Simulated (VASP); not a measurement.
# Hf3ZrS8 (P-3m1) in VASP: single point with PBE

Aim: the single point of Hf3ZrS8 with PBE.

Program: VASP 6.6.1. These are calculated values, not measurements. Logs are shortened: lines on timing, memory, paths and dates and some standing lists are left out, and cuts for length are marked.

### 1 The cell of the first run

The structure is trigonal, space group P-3m1 (No. 164). Conventional cell: a = 7.321 Å, b = 7.321 Å, c = 6.778 Å, α = 90.00°, β = 90.00°, γ = 120.00°. Hf (site symmetry 2/m) has 6 S at 2.56 Å within 3.4 Å. Zr (site symmetry -3m) has 6 S at 2.57 Å within 3.4 Å. S (site symmetry m) has 2 Hf at 2.56 Å and 1 Zr at 2.57 Å within 3.4 Å. Within 3.4 Å of S (site symmetry 3m) lie 3 Hf at 2.56 Å.

### 2 Single point, PBE

File INCAR:

```
ALGO = Normal
EDIFF = 1E-6
ENCUT = 500
GGA = PE
GGA_COMPAT = False
ISIF = 2
ISMEAR = 0
LASPH = True
LCHARG = True
LELF = True
LREAL = False
LVHAR = True
LWAVE = False
NBANDS = 57
NELM = 120
PREC = Accurate
SIGMA = 0.02
```

File KPOINTS:

```
k-points
0
Gamma
  4 6 6
```

File POSCAR:

```
Hf3ZrS8
1.0
    0.0000000000      0.0000000000      6.7776123132
   -3.6605196289      6.3402059795      0.0000000000
   -3.6605196290     -6.3402059794      0.0000000000
Hf Zr S
3 1 8
Direct
    0.0000000000      0.0000000000      0.5000000000
    0.0000000000      0.5000000000      0.5000000000
    0.0000000000      0.0000000000      0.0000000000
    0.0000000000      0.5000000000      0.0000000000
    0.7864158666      0.8355997660      0.1677998830
    0.7864158666      0.3322001170      0.1677998830
    0.7869522013      0.8333333333      0.6666666667
    0.7864158666      0.3322001170      0.6644002340
    0.2130477987      0.1666666667      0.3333333333
    0.2135841334      0.6677998830      0.3355997660
    0.2135841334      0.1644002340      0.8322001170
    0.2135841334      0.6677998830      0.8322001170
```

Potentials or basis: VASP PAW PBE potentials, release 64 (Hf_pv, Zr_sv, S).

The run is started by

```
$ cat potpaw_PBE.64/Hf_pv/POTCAR potpaw_PBE.64/Zr_sv/POTCAR potpaw_PBE.64/S/POTCAR > POTCAR
$ mpirun -np 1 vasp_std > vasp.out
```

OUTCAR:

```text
EDIFF = 1E-6
   ENCUT = 500
   GGA = PE
   ISIF = 2
   ISMEAR = 0
   LASPH = True
   LREAL = False
   NELM = 120
   PREC = Accurate

 ion  position               nearest neighbor table
   1  0.000  0.000  0.500-   5 2.56  11 2.56  10 2.56   8 2.56   7 2.56   9 2.56   3 3.66   3 3.66
                             4 3.66   4 3.66   2 3.66   2 3.66
   2  0.000  0.500  0.500-   6 2.56  12 2.56  10 2.56   8 2.56   7 2.56   9 2.56   4 3.66   4 3.66
                             3 3.66   3 3.66   1 3.66   1 3.66
   3  0.000  0.000  0.000-   5 2.56  11 2.56   6 2.56  12 2.56   7 2.56   9 2.56   1 3.66   1 3.66
                             2 3.66   2 3.66   4 3.66   4 3.66
   4  0.000  0.500  0.000-   8 2.57  10 2.57   6 2.57  12 2.57  11 2.57   5 2.57   2 3.66   2 3.66
                             1 3.66   1 3.66   3 3.66   3 3.66
   5  0.786  0.836  0.168-   1 2.56   3 2.56   4 2.57
   6  0.786  0.332  0.168-   2 2.56   3 2.56   4 2.57
   7  0.787  0.833  0.667-   3 2.56   2 2.56   1 2.56
   8  0.786  0.332  0.664-   2 2.56   1 2.56   4 2.57
   9  0.213  0.167  0.333-   3 2.56   2 2.56   1 2.56
  10  0.214  0.668  0.336-   2 2.56   1 2.56   4 2.57
  11  0.214  0.164  0.832-   1 2.56   3 2.56   4 2.57
  12  0.214  0.668  0.832-   2 2.56   3 2.56   4 2.57

  LATTYP: Found a hexagonal cell.
 ALAT       =     7.3210392579
 C/A-ratio  =     0.9257718849

  Lattice vectors:

 A1 = (  -3.6605196289,   6.3402059795,   0.0000000000)
 A2 = (  -3.6605196290,  -6.3402059794,   0.0000000000)
 A3 = (   0.0000000000,   0.0000000000,   6.7776123132)

Analysis of symmetry for initial positions (statically):
=====================================================================
 Subroutine PRICEL returns:
 Original cell was already a primitive cell.

 Routine SETGRP: Setting up the symmetry group for a
 hexagonal supercell.

 Subroutine GETGRP returns: Found 12 space group operations
 (whereof  4 operations were pure point group operations)
 out of a pool of 24 trial point group operations.

The static configuration has the point symmetry C_2h.
 The point group associated with its full space group is D_3d.

Analysis of symmetry for dynamics (positions and initial velocities):
=====================================================================
 Subroutine PRICEL returns:
 Original cell was already a primitive cell.

 Routine SETGRP: Setting up the symmetry group for a
 hexagonal supercell.

 Subroutine GETGRP returns: Found 12 space group operations
 (whereof  4 operations were pure point group operations)
 out of a pool of 24 trial point group operations.

The dynamic configuration has the point symmetry C_2h.
 The point group associated with its full space group is D_3d.

 Subroutine INISYM returns: Found 12 space group operations
 (whereof  4 operations are pure point group operations),
 and found     1 'primitive' translations

----------------------------------------------------------------------------------------

                                     Primitive cell

  volume of cell :     314.5957

  direct lattice vectors                    reciprocal lattice vectors
     0.000000000  0.000000000  6.777612313     0.000000000  0.000000000  0.147544586
    -3.660519629  6.340205980  0.000000000    -0.136592629  0.078861791  0.000000000
    -3.660519629 -6.340205979  0.000000000    -0.136592629 -0.078861791  0.000000000

  length of vectors
     6.777612313  7.321039258  7.321039258     0.147544586  0.157723582  0.157723582

  position of ions in fractional coordinates (direct lattice)
     0.000000000  0.000000000  0.500000000
     0.000000000  0.500000000  0.500000000
     0.000000000  0.000000000  0.000000000
     0.000000000  0.500000000  0.000000000
     0.786415867  0.835599766  0.167799883
     0.786415867  0.332200117  0.167799883
     0.786952201  0.833333333  0.666666667
     0.786415867  0.332200117  0.664400234
     0.213047799  0.166666667  0.333333333
     0.213584133  0.667799883  0.335599766
     0.213584133  0.164400234  0.832200117
     0.213584133  0.667799883  0.832200117

  ion indices of the primitive-cell ions
   primitive index   ion index
                 1           1
                 2           2
                 3           3
                 4           4
                 5           5
                 6           6
                 7           7
                 8           8
                 9           9
                10          10
                11          11
                12          12

----------------------------------------------------------------------------------------

 KPOINTS: k-points

Automatic generation of k-mesh.
 Grid dimensions read from file:
 generate k-points for:    4    6    6

 Generating k-lattice:

  Cartesian coordinates                     Fractional coordinates (reciprocal lattice)
     0.000000000  0.000000000  0.036886146     0.250000000  0.000000000  0.000000000
    -0.022765438  0.013143632  0.000000000     0.000000000  0.166666667  0.000000000
    -0.022765438 -0.013143632  0.000000000     0.000000000  0.000000000  0.166666667

  Length of vectors
     0.036886146  0.026287264  0.026287264

  Shift w.r.t. Gamma in fractional coordinates (k-lattice)
     0.000000000  0.000000000  0.000000000

 Subroutine IBZKPT returns following result:
 ===========================================

 Found     24 irreducible k-points:

 Following reciprocal coordinates:
            Coordinates               Weight
  0.000000  0.000000  0.000000      1.000000
  0.250000  0.000000  0.000000      2.000000
  0.500000  0.000000  0.000000      1.000000
  0.000000  0.166667  0.000000      6.000000
  0.250000  0.166667  0.000000      6.000000
  0.250000 -0.000000  0.166667      6.000000
[... 16 lines left out ...]
  0.250000  0.333333  0.333333      4.000000
  0.500000  0.333333  0.333333      2.000000
   k-points           NKPTS =     24   k-points in BZ     NKDIM =     24   number of bands    NBANDS=     57
   number of dos      NEDOS =    301   number of ions     NIONS =     12
   total plane-waves  NPLWV = 145800
   dimension x,y,z NGX =    50 NGY =   54 NGZ =   54
   dimension x,y,z NGXF=   100 NGYF=  108 NGZF=  108
   ions per type =               3   1   8
   NGX,Y,Z   is equivalent  to a cutoff of  12.26, 12.26, 12.26 a.u.
   NGXF,Y,Z  is equivalent  to a cutoff of  24.53, 24.52, 24.52 a.u.
 SYSTEM =  unknown system
   PREC   = accura    normal or accurate (medium, high low for compatibility)
   ISTART =      0    job   : 0-new  1-cont  2-samecut
   ICHARG =      2    charge: 1-file 2-atom 10-const
   ISPIN  =      1    spin polarized calculation?
   LNONCOLLINEAR =      F non collinear calculations
   LSORBIT =      F    spin-orbit coupling
   LASPH  =      T    aspherical Exc in radial PAW
   ENCUT  =  500.0 eV  36.75 Ry    6.06 a.u.  12.36 13.35 13.35*2*pi/ulx,y,z
   NELM   =    120;   NELMIN=  2; NELMDL= -5     # of ELM steps
   EDIFF  = 0.1E-05   stopping-criterion for ELM
   LREAL  =      F    real-space projection
   EDIFFG = 0.1E-04   stopping-criterion for IOM
   NSW    =      0    number of steps for IOM
   IBRION =     -1    ionic relax: 0-MD 1-quasi-New 2-CG
   NFREE  =      0    steps in history (QN), initial steepest desc. (CG)
   ISIF   =      2    stress and relaxation
   ISYM   =      2    0-nonsym 1-usesym 2-fastsym
   POTIM  = 0.5000    time-step for ionic-motion
   TEBEG  =    0.0;   TEEND  =   0.0 temperature during run
   PSTRESS=    0.0 pullay stress
   NELECT =      90.0000    total number of electrons
   NUPDOWN=      -1.0000    fix difference up-down
   EMIN   =  10.00;   EMAX   =-10.00  energy-range for DOS
   EFERMI =   0.00;   METHOD = LEGACY
   ISMEAR =     0;   SIGMA  =   0.02  broadening in eV -4-tet -1-fermi 0-gaus
   EFERMI_NEDOS =   21; number of points for ismear=-14 and -15
   IALGO  =     38    algorithm
   IMIX   =      4    mixing-type and parameters
     AMIX     =   0.40;   BMIX     =  1.00
     AMIX_MAG =   1.60;   BMIX_MAG =  1.00
  volume/ion in A,a.u.               =      26.22       176.92
  Fermi-wavevector in a.u.,A,eV,Ry     =   1.078710  2.038466 15.831948  1.163615
  Thomas-Fermi vector in A             =   2.214656
   LORBIT       =      0    0 simple, 1 ext, 2 COOP (PROOUT), +10 PAW based schemes
   GGA     = PE    functional components
   LHFCALC =     F    Hartree Fock is set to
   AEXX    =    0.0000 exact exchange contribution
   IVDW    =     0    specifies the selected vdW correction
   LEPSILON=     F    determine dielectric tensor
   LRPA    =     F    only Hartree local field effects (RPA)
 non-spin polarized calculation
 Gauss-broadening in eV      SIGMA  =   0.02
  energy-cutoff  :      500.00
  volume of cell :      314.60
 maximum number of plane-waves:      8041
 NGX is ok and might be reduce to    50
   NGX = 25   NGY = 27   NGZ = 27

 number of electron      90.0000007 magnetization

 Free energy of the ion-electron system (eV)
  ---------------------------------------------------
  ext. energy  EPLUGINS =         0.00000000
  ---------------------------------------------------
  free energy    TOTEN  =       -90.23133968 eV

  energy without entropy =      -90.23133968  energy(sigma->0) =      -90.23133968

 E-fermi :   2.2675     XC(G=0):  -8.6746

 val. band max:        2.0656526899   @ k =   0.0000   0.0000   0.0000
 cond. band min:       3.2573112723   @ k =   0.5000   0.0000   0.0000
 fundamental gap:      1.1916585824
 Fermi energy:         2.2675011523

 k-point     1 :       0.0000    0.0000    0.0000
  band No.  band energies     occupation
      1     -46.8737      2.00000
      2     -28.6661      2.00000
      3     -28.6145      2.00000
      4     -28.6145      2.00000
      5     -28.5915      2.00000
      6     -28.5664      2.00000
[... 1429 lines left out ...]
     56       6.1344      0.00000
     57       6.1344      0.00000

------------------------ aborting loop because EDIFF is reached ----------------------------------------

  FORCE on cell =-STRESS in cart. coord.  units (eV):
  Direction    XX          YY          ZZ          XY          YZ          ZX
  --------------------------------------------------------------------------------------
  -------------------------------------------------------------------------------------
  Total       -0.8538923     -0.8538923     -0.5765964      0.0000000      0.0000000     -0.0000000
  in kB       -4.3487141     -4.3487141     -2.9364976      0.0000000      0.0000000     -0.0000000
  external PRESSURE =      -3.8779753 kB  Pullay stress =       0.0000000 kB

 VOLUME and BASIS-vectors are now :
 -----------------------------------------------------------------------------
  energy-cutoff  :      500.00
  volume of cell :      314.60
      direct lattice vectors                 reciprocal lattice vectors
     0.000000000  0.000000000  6.777612313     0.000000000  0.000000000  0.147544586
    -3.660519629  6.340205980  0.000000000    -0.136592629  0.078861791  0.000000000
    -3.660519629 -6.340205979  0.000000000    -0.136592629 -0.078861791  0.000000000

 POSITION                                       TOTAL-FORCE (eV/Angst)
 -----------------------------------------------------------------------------------
     -1.83026     -3.17010      0.00000        -0.000000      0.000000      0.000000
     -3.66052      0.00000      0.00000        -0.000000      0.000000      0.000000
      0.00000      0.00000      0.00000        -0.000000      0.000000      0.000000
     -1.83026      3.17010      0.00000        -0.000000      0.000000      0.000000
     -3.67296      4.23399      5.33002        -0.027586      0.015927      0.042201
     -1.83026      1.04233      5.33002        -0.000000     -0.031854      0.042201
     -5.49078      1.05670      5.33366        -0.000000      0.000000      0.059870
     -3.64808     -2.10622      5.33002         0.027586      0.015927      0.042201
     -1.83026     -1.05670      1.44396        -0.000000      0.000000     -0.059870
     -3.67296      2.10622      1.44759        -0.027586     -0.015927     -0.042201
     -3.64808     -4.23399      1.44759         0.027586     -0.015927     -0.042201
     -5.49078     -1.04233      1.44759         0.000000      0.031854     -0.042201
 -----------------------------------------------------------------------------------
    total drift:                                0.000000      0.000000     -0.000000

  FREE ENERGIE OF THE ION-ELECTRON SYSTEM (eV)
  ---------------------------------------------------
  free  energy   TOTEN  =       -90.2313396814 eV

  energy  without entropy=      -90.2313396814  energy(sigma->0) =      -90.23133968
```

Run time: 5.3 min. Hardware: 1 thread of AMD EPYC 9R45 (Zen 5), shared host; peak memory 0.53 GiB.

Results:

```
Free energy            : -90.2313 eV
Pressure               : -0.4 GPa
Largest force          : 0.060 eV/Å
Band gap on the k mesh : 1.19 eV (least direct gap 1.21 eV)
```

Forces on the atoms (eV/Å):
```
Hf   0.000  0.000  0.000
Hf   0.000  0.000  0.000
Hf   0.000  0.000  0.000
Zr   0.000  0.000  0.000
S   -0.028  0.016  0.042
S    0.000 -0.032  0.042
S    0.000  0.000  0.060
S    0.028  0.016  0.042
S    0.000  0.000 -0.060
S   -0.028 -0.016 -0.042
S    0.028 -0.016 -0.042
S    0.000  0.032 -0.042
```

Caveat: spin-orbit coupling is left out, which moves the levels of the heavy elements; this functional lacks dispersion, which binds the layers, so the pressure and a relaxed spacing across them are unreliable. A k mesh can miss the band edges.
